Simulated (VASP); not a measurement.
# Al: convergence, molecular dynamics at constant energy

Al, Fm-3m (no. 225), 12 atoms in the cell. PBE, molecular dynamics; PAW potentials Al (PBE set). VASP 6.6.1.

Wanted: spread of the conserved energy within 1 meV/atom; rise of the mean potential energy above the start within 2 meV/atom; mean pressure within 0.5 GPa.

Ensemble: NVE; Temperature set (K): 2000.

POSCAR:
```
Al
1.0
    0.0000000000      4.0496100000      4.0496100000
    4.0496100000      0.0000000000      4.0496100000
    6.0744150000      6.0744150000      0.0000000000
Al
12
Direct
    0.0000000000      0.0000000000      0.0000000000
    0.0000000000      0.0000000000      0.3333333333
    0.0000000000      0.0000000000      0.6666666667
    0.0000000000      0.5000000000      0.0000000000
    0.0000000000      0.5000000000      0.3333333333
    0.0000000000      0.5000000000      0.6666666667
    0.5000000000      0.0000000000      0.0000000000
    0.5000000000      0.0000000000      0.3333333333
    0.5000000000      0.0000000000      0.6666666667
    0.5000000000      0.5000000000      0.0000000000
    0.5000000000      0.5000000000      0.3333333333
    0.5000000000      0.5000000000      0.6666666667
```

The series start from Time step (fs): 1.5; Electronic threshold (eV): 1e-5; Cutoff (eV): 240; k mesh: 3 × 3 × 2; Precision and projection: Accurate, reciprocal space; Electronic algorithm: Normal; Extrapolation between steps: IWAVPR 12, NELMIN 4. Each series keeps the choices made before it, and each single choice may use up half of a tolerance.

## Time step (fs)

| Time step (fs) | Spread of the conserved energy (meV/atom) | Rise of the mean potential energy above the start (meV/atom) | Mean pressure (GPa) | Time (s) |
|---|---|---|---|---|
| 4.5 | 1.4 | 112.3 | 4.26 | 23 |
| 3 | 0.6 | 114.8 | 4.31 | 33 |
| 2.25 | 0.3 | 116.1 | 4.34 | 44 |
| 1.5 | 0.1 | 116.5 | 4.34 | 62 |
| 0.75 (reference) | 0.0 | 117.3 | 4.35 | 116 |

Chosen: 1.5, the loosest value from which every tighter one stays within half of the tolerance.

## Electronic threshold (eV)

| Electronic threshold (eV) | Spread of the conserved energy (meV/atom) | Rise of the mean potential energy above the start (meV/atom) | Mean pressure (GPa) | Time (s) |
|---|---|---|---|---|
| 0.001 | 0.1 | 116.5 | 4.34 | 56 |
| 0.0001 | 0.1 | 116.5 | 4.34 | 59 |
| 1e-5 | 0.1 | 116.5 | 4.34 | 62 |
| 1e-6 | 0.1 | 116.5 | 4.34 | 65 |
| 1e-7 (reference) | 0.1 | 116.5 | 4.34 | 72 |

Chosen: 0.001.

## Cutoff (eV)

| Cutoff (eV) | Spread of the conserved energy (meV/atom) | Rise of the mean potential energy above the start (meV/atom) | Mean pressure (GPa) | Time (s) |
|---|---|---|---|---|
| 180 | 0.1 | 116.7 | 4.42 | 43 |
| 220 | 0.1 | 116.1 | 4.40 | 47 |
| 240 | 0.1 | 116.5 | 4.34 | 56 |
| 280 | 0.1 | 116.8 | 4.25 | 61 |
| 320 | 0.1 | 116.7 | 4.25 | 99 |
| 350 (reference) | 0.1 | 116.7 | 4.27 | 97 |

Chosen: 180.

## k mesh

| k mesh | Spread of the conserved energy (meV/atom) | Rise of the mean potential energy above the start (meV/atom) | Mean pressure (GPa) | Time (s) |
|---|---|---|---|---|
| 1 × 1 × 1 | 0.1 | 102.2 | 3.70 | 16 |
| 3 × 3 × 2 | 0.1 | 116.7 | 4.42 | 43 |
| 4 × 4 × 3 | 0.1 | 118.1 | 4.39 | 71 |
| 5 × 5 × 4 (reference) | 0.1 | 117.1 | 4.54 | 102 |

Chosen: 3 × 3 × 2.

## Precision and projection

| Precision and projection | Spread of the conserved energy (meV/atom) | Rise of the mean potential energy above the start (meV/atom) | Mean pressure (GPa) | Time (s) |
|---|---|---|---|---|
| Accurate, reciprocal space | 0.1 | 116.7 | 4.42 | 43 |
| Accurate, Auto | 0.1 | 116.7 | 4.42 | 73 |
| Normal, Auto | 0.1 | 116.7 | 4.43 | 29 |
| Single, Auto | 0.1 | 116.9 | 4.43 | 45 |
| Low, On | 0.2 | 116.8 | 4.54 | 27 |

Chosen: Low, On, the fastest of those that stay within half of the tolerance.

## Electronic algorithm

| Electronic algorithm | Spread of the conserved energy (meV/atom) | Rise of the mean potential energy above the start (meV/atom) | Mean pressure (GPa) | Time (s) |
|---|---|---|---|---|
| Normal | 0.2 | 116.8 | 4.54 | 27 |
| Fast | 0.2 | 116.8 | 4.54 | 26 |
| VeryFast | 0.2 | 116.8 | 4.54 | 26 |
| All | 0.2 | 116.8 | 4.54 | 40 |

Chosen: Normal; no other choice that stays within half of the tolerance saves 30 % of the time.

## Extrapolation between steps

| Extrapolation between steps | Spread of the conserved energy (meV/atom) | Rise of the mean potential energy above the start (meV/atom) | Mean pressure (GPa) | Time (s) |
|---|---|---|---|---|
| IWAVPR 12, NELMIN 4 | 0.2 | 116.8 | 4.54 | 27 |
| NELMIN 2 | 0.2 | 116.8 | 4.54 | 18 |
| MAXMIX 40 | 0.2 | 116.8 | 4.54 | 24 |
| IWAVPR 11 | 0.1 | 116.8 | 4.53 | 26 |
| IWAVPR 0 | 0.3 | 116.8 | 4.54 | 30 |
| IWAVPR 13 | 0.3 | 116.8 | 4.54 | 27 |

Chosen: NELMIN 2.

## All choices together

| Input | Spread of the conserved energy (meV/atom) | Rise of the mean potential energy above the start (meV/atom) | Mean pressure (GPa) | Time (s) |
|---|---|---|---|---|
| defaults with a 3 fs step (naive) | 0.6 | 104.2 | 3.32 | 7.7 |
| chosen settings | 0.2 | 116.8 | 4.54 | 18 |
| reference settings throughout | 0.0 | 118.0 | 4.41 | 521 |

The tolerance is met.

## The input

INCAR:
```
SYSTEM = Al
GGA      = PE             ! functional
PREC     = Low            ! precision mode
ENCUT    = 180            ! plane-wave cutoff, eV
EDIFF    = 0.001          ! SCF threshold, eV
NELM     = 60             ! most SCF steps
ALGO     = Normal         ! electronic algorithm
LREAL    = On           
LASPH    = .TRUE.         ! aspherical terms in the spheres
ISMEAR   = -1             ! smearing method
SIGMA    = 0.086          ! smearing width, eV
ISYM     = 0            
LWAVE    = .FALSE.        ! write WAVECAR
LCHARG   = .FALSE.        ! write CHGCAR
IBRION   = 0              ! ionic algorithm
NSW      = 40             ! ionic steps
POTIM    = 1.5            ! step
TEBEG    = 2000         
MDALGO   = 1            
ANDERSEN_PROB= 0.0          
ISIF     = 2              ! what is computed and relaxed
RANDOM_SEED= 97414 0 0    
KPAR     = 4             
```

KPOINTS:
```
Automatic mesh
0
Gamma
  3 3 2
  0 0 0
```

Commands:
```
cat potpaw_PBE.64/Al/POTCAR > POTCAR
mpirun -np 4 vasp_std > vasp.out
```

Limits: 60 fs of 12 atoms are too short for converged averages; the cell is only 4.7 Å across, so each atom moves in step with near copies of itself.

The chosen input took VASP 6.6.1 18 s on 4 cores (Intel Xeon 6975P-C (Granite Rapids)), a shared host.

## An input that fails: no time step given

VASP's message: Fatal error! IBRION=0, but no entry for POTIM on file INCAR. MUST be specified!.

Changed tags against the starting input:
```
- POTIM = 1.5
```
